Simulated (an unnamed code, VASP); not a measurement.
## Cross-check of BiAs between VASP and the unnamed code

Wanted: the spread between two codes on one cell, functional and k mesh. The cell is invented: As first built, before any earlier steps moved the atoms: it takes the AlAs structure with some of its atoms replaced by other elements, volume scaled by an estimate. It may not be a known or stable phase. The cell comes out of the VASP series on this material, whose earlier steps may have relaxed, scaled or displaced it; both programs get it as it stands.

Method: plane waves, with VASP 6.6.1 beside it; band structure at PBE0 and band structure at HSEsol, in the unnamed code.

**1. Starting point**

Symmetry: P6_3mc, No. 186, hexagonal system. The conventional cell has a = 5.072 Å, b = 5.072 Å, c = 6.342 Å, α = 90.00°, β = 90.00°, γ = 120.00°. Nearest to Bi lie 4 As at 2.79 to 2.95 Å. As has 4 Bi at 2.79 to 2.95 Å nearest. As first built, before any earlier steps moved the atoms: sites of the AlAs structure (space group 186) filled with other elements, volume scaled by an estimate. Farther neighbours are not listed.

As a file:

```xyz
4
Lattice="5.0716 0.0000 0.0000 -2.5358 4.3921 0.0000 0.0000 0.0000 6.3422" Properties=species:S:1:pos:R:3 pbc="T T T"
Bi    0.0000    2.9281    6.1404
Bi    2.5358    1.4640    2.9692
As    0.0000    2.9281    2.5865
As    2.5358    1.4640    5.7577
```

**2. VASP: band structure, PBE0**

Levels along a path test the potential and the projectors away from the mesh points.

Lines of VASP's logs that name or quote its potential files are left out.

Input file INCAR:

```
SYSTEM = BiAs
PREC = Accurate
ENCUT = 400
EDIFF = 1E-06
NELM = 100
ISMEAR = 0
SIGMA = 0.02
LREAL = .FALSE.
ALGO = Normal
LHFCALC = .TRUE.
AEXX = 0.25
GGA = PE
LASPH = .TRUE.
NBANDS = 26
PRECFOCK = Fast
HFRCUT = -1
LORBIT = 11
LWAVE = .FALSE.
LCHARG = .FALSE.
KPAR = 2
```

Input file POSCAR:

```
BiAs
1.0
    5.0716037739     -0.0000000910      0.0000000000
   -2.5358025406      4.3921383167      0.0000000000
    0.0000000000      0.0000000000      6.3422180812
Bi As
2 2
Direct
    0.3333333300      0.6666666700      0.9681709195
    0.6666666700      0.3333333300      0.4681709195
    0.3333333300      0.6666666700      0.4078290805
    0.6666666700      0.3333333300      0.9078290805
```

Input file KPOINTS:

```
Automatic mesh
0
Gamma
3 3 2
0 0 0
```

Input file KPOINTS_OPT:

```
Line mode
6
Line-mode
Reciprocal
  0.00000000   0.00000000   0.00000000 GAMMA
  0.50000000   0.00000000   0.00000000 M

  0.50000000   0.00000000   0.00000000 M
  0.33333333   0.33333333   0.00000000 K

  0.33333333   0.33333333   0.00000000 K
  0.00000000   0.00000000   0.00000000 GAMMA

  0.00000000   0.00000000   0.00000000 GAMMA
  0.00000000   0.00000000   0.50000000 A

  0.00000000   0.00000000   0.50000000 A
  0.50000000   0.00000000   0.50000000 L

  0.50000000   0.00000000   0.50000000 L
  0.33333333   0.33333333   0.50000000 H

  0.33333333   0.33333333   0.50000000 H
  0.00000000   0.00000000   0.50000000 A

  0.50000000   0.00000000   0.50000000 L
  0.50000000   0.00000000   0.00000000 M

  0.33333333   0.33333333   0.00000000 K
  0.33333333   0.33333333   0.50000000 H
```

Potentials, in the order of the species: Bi_d and As (PBE family, release 64).

Command:

```sh
$ mpirun -np 4 vasp_std
```

Numbers of over 12 decimals in the logs are rounded to 6 here.

The log of the run:

```text
[banner, memory and clock lines left out]
running    4 mpi-ranks, on    1 nodes
 distrk:  each k-point on    2 cores,    2 groups
 distr:  one band on    1 cores,    2 groups

 POSCAR found type information on POSCAR BiAs
 POSCAR found :  2 types and       4 ions
 LDA part: xc-table for (Slater+PW92), standard interpolation
 found WAVECAR, reading the header
 POSCAR, INCAR and KPOINTS ok, starting setup
 FFT: planning ... GRIDC
 FFT: planning ... GRID_SOFT
 FFT: planning ... GRID
 HFRCUT set to (new)   8.467375
 reading WAVECAR
 the WAVECAR file was read successfully
 initial charge from wavefunction
 entering main loop
       N       E                     dE             d eps       ncg     rms          rms(c)
DAV:   1    -0.219070635338E+02   -0.21907E+02   -0.11531E+00   322   0.829E+00    0.225E+00
DAV:   2    -0.219294367046E+02   -0.22373E-01   -0.97901E-02   366   0.141E+00    0.158E+00
DAV:   3    -0.219293439114E+02    0.92793E-04   -0.68603E-03   454   0.399E-01    0.912E-01
DAV:   4    -0.219285616586E+02    0.78225E-03   -0.10815E-03   386   0.164E-01    0.528E-01
DAV:   5    -0.219284597266E+02    0.10193E-03   -0.69326E-04   386   0.946E-02    0.296E-01
DAV:   6    -0.219284471230E+02    0.12604E-04   -0.12150E-04   338   0.545E-02    0.168E-01
DAV:   7    -0.219284282876E+02    0.18835E-04   -0.28781E-05   318   0.347E-02    0.924E-02
DAV:   8    -0.219284259654E+02    0.23222E-05   -0.19476E-05   284   0.194E-02    0.480E-02
DAV:   9    -0.219284280722E+02   -0.21068E-05   -0.38231E-06   276   0.879E-03    0.256E-02
DAV:  10    -0.219284295434E+02   -0.14712E-05   -0.61606E-07   170   0.518E-03    0.140E-02
DAV:  11    -0.219284306411E+02   -0.10978E-05   -0.45757E-07   164   0.381E-03    0.747E-03
DAV:  12    -0.219284313886E+02   -0.74748E-06   -0.22578E-07   156   0.246E-03
   1 F= -.21928431E+02 E0= -.21928431E+02  d E =-.102475E-23
 Start KPOINTS_OPT (optional k-point list driver)
k-point batch [1-6\54]
       N       E                     dE             ncg
DAV:   1    -0.294484096362E+03   -0.28392E+04      320
DAV:   2    -0.268798637379E+04   -0.23935E+04      326
DAV:   3    -0.295138336353E+04   -0.26340E+03      370
DAV:   4    -0.296462918735E+04   -0.13246E+02      382
DAV:   5    -0.296503388320E+04   -0.40470E+00      430
DAV:   6    -0.296504521288E+04   -0.11330E-01      436
DAV:   7    -0.296504538117E+04   -0.16828E-03      424
DAV:   8    -0.296504538460E+04   -0.34365E-05      392
DAV:   9    -0.296504538472E+04   -0.11807E-06      280
[...]
k-point batch [49-54\54]
       N       E                     dE             ncg
DAV:   1    -0.326270973859E+03   -0.60421E+04      320
DAV:   2    -0.268431991853E+04   -0.23580E+04      354
DAV:   3    -0.293347564236E+04   -0.24916E+03      380
DAV:   4    -0.294565131861E+04   -0.12176E+02      338
DAV:   5    -0.294609089050E+04   -0.43957E+00      426
DAV:   6    -0.294610335076E+04   -0.12460E-01      448
DAV:   7    -0.294610353705E+04   -0.18628E-03      434
DAV:   8    -0.294610354033E+04   -0.32832E-05      352
DAV:   9    -0.294610354048E+04   -0.15359E-06      264
```

Hardware: 4 MPI ranks of AMD EPYC 7R43 (Zen 3), shared host.

OUTCAR, selected parts (step 2):

```text
ion  position               nearest neighbor table
   1  0.333  0.667  0.968-   3 2.79   4 2.95   4 2.95   4 2.95
   2  0.667  0.333  0.468-   4 2.79   3 2.95   3 2.95   3 2.95
   3  0.333  0.667  0.408-   1 2.79   2 2.95   2 2.95   2 2.95
   4  0.667  0.333  0.908-   2 2.79   1 2.95   1 2.95   1 2.95

  LATTYP: Found a hexagonal cell.
 ALAT       =     5.0716037739
 C/A-ratio  =     1.2505350110

 Subroutine GETGRP returns: Found 12 space group operations
 (whereof  6 operations were pure point group operations)

The static configuration has the point symmetry C_3v.
 The point group associated with its full space group is C_6v.

 Found      6 irreducible k-points:

   k-points           NKPTS =      6   k-points in BZ     NKDIM =     18   number of bands    NBANDS=     26

   dimension x,y,z NGX =    36 NGY =   36 NGZ =   42
   dimension x,y,z NGXF=    72 NGYF=   72 NGZF=   84

   ENCUT  =  400.0 eV  29.40 Ry    5.42 a.u.   8.27  8.27 10.34*2*pi/ulx,y,z

   NELECT =      40.0000    total number of electrons

 k-points in reciprocal lattice and weights: Automatic mesh
   0.00000000  0.00000000  0.00000000       0.056
   0.33333333  0.00000000  0.00000000       0.333
   0.33333333  0.33333333  0.00000000       0.111
   0.00000000  0.00000000  0.50000000       0.056
   0.33333333  0.00000000  0.50000000       0.333
   0.33333333  0.33333333  0.50000000       0.111

  exchange ACFDT corr.  =         0.00000000  see jH, gK, PRB 81, 115126

 average (electrostatic) potential at core
       1-100.8614       2-100.8614       3 -46.5823       4 -46.5823

 E-fermi :   3.5357

 k-point     1 :       0.0000    0.0000    0.0000
  band No.  band energies     occupation
    ...
     16      -0.2169      2.00000
     17      -0.2169      2.00000
     18       1.5479      2.00000
     19       1.6345      2.00000
     20       1.6345      2.00000
     21       4.7619      0.00000
     22       4.7619      0.00000
     23       7.0090      0.00000
     24       7.0090      0.00000
     25       7.9494      0.00000
    ...

 k-point     2 :       0.3333    0.0000    0.0000
  band No.  band energies     occupation
    ...
     16      -0.9604      2.00000
     17       0.3248      2.00000
     18       0.9295      2.00000
     19       1.0367      2.00000
     20       2.7047      2.00000
     21       5.4471      0.00000
     22       6.4525      0.00000
     23       7.4705      0.00000
     24       8.3560      0.00000
     25       8.9252      0.00000
    ...

 k-point     3 :       0.3333    0.3333    0.0000
  band No.  band energies     occupation
    ...
     16      -0.7534      2.00000
     17      -0.7534      2.00000
     18       0.2094      2.00000
     19       3.3954      2.00000
     20       3.3954      2.00000
     21       6.0829      0.00000
     22       6.0829      0.00000
     23       6.8669      0.00000
     24       8.5150      0.00000
     25       9.2336      0.00000
    ...

  energy-cutoff  :      400.00
  volume of cell :      141.27
      direct lattice vectors                 reciprocal lattice vectors
     5.071603774 -0.000000091  0.000000000     0.197176289  0.113839797  0.000000000
    -2.535802541  4.392138317  0.000000000     0.000000004  0.227679535  0.000000000
     0.000000000  0.000000000  6.342218081     0.000000000  0.000000000  0.157673544

 POSITION                                       TOTAL-FORCE (eV/Angst)
 -----------------------------------------------------------------------------------
     -0.00000      2.92809      6.14035         0.000000      0.000000      0.312823
      2.53580      1.46405      2.96924        -0.000000      0.000000      0.312823
     -0.00000      2.92809      2.58654        -0.000000     -0.000000     -0.312823
      2.53580      1.46405      5.75765         0.000000      0.000000     -0.312823
 -----------------------------------------------------------------------------------
    total drift:                                0.000012     -0.000000     -0.000365

  FREE ENERGIE OF THE ION-ELECTRON SYSTEM (eV)
  ---------------------------------------------------
  free  energy   TOTEN  =       -21.9284313886 eV

  energy  without entropy=      -21.9284313886  energy(sigma->0) =      -21.92843139

 total charge
# of ion       s       p       d       tot
------------------------------------------
    1        1.624   1.212   9.926  12.762
    2        1.624   1.212   9.926  12.762
    3        1.303   1.417   0.020   2.740
    4        1.303   1.417   0.020   2.740
--------------------------------------------------
tot          5.854   5.257  19.893  31.004

[... 3 further parts left out ...]
```

[end of part 1 of 3]

[Lines on the potential files, build, host, timing and source positions are cut from VASP's logs without a mark.]

[Logs are printed without paths, hosts, clocks, repeated set-up lines and the standing remarks that a program may print on its own settings, such as how far it seeks lower states.]

[Hosts, paths, dates, database ids (printed as entryN), source tags and the programs' standing remarks are cut or masked in the printed files.]
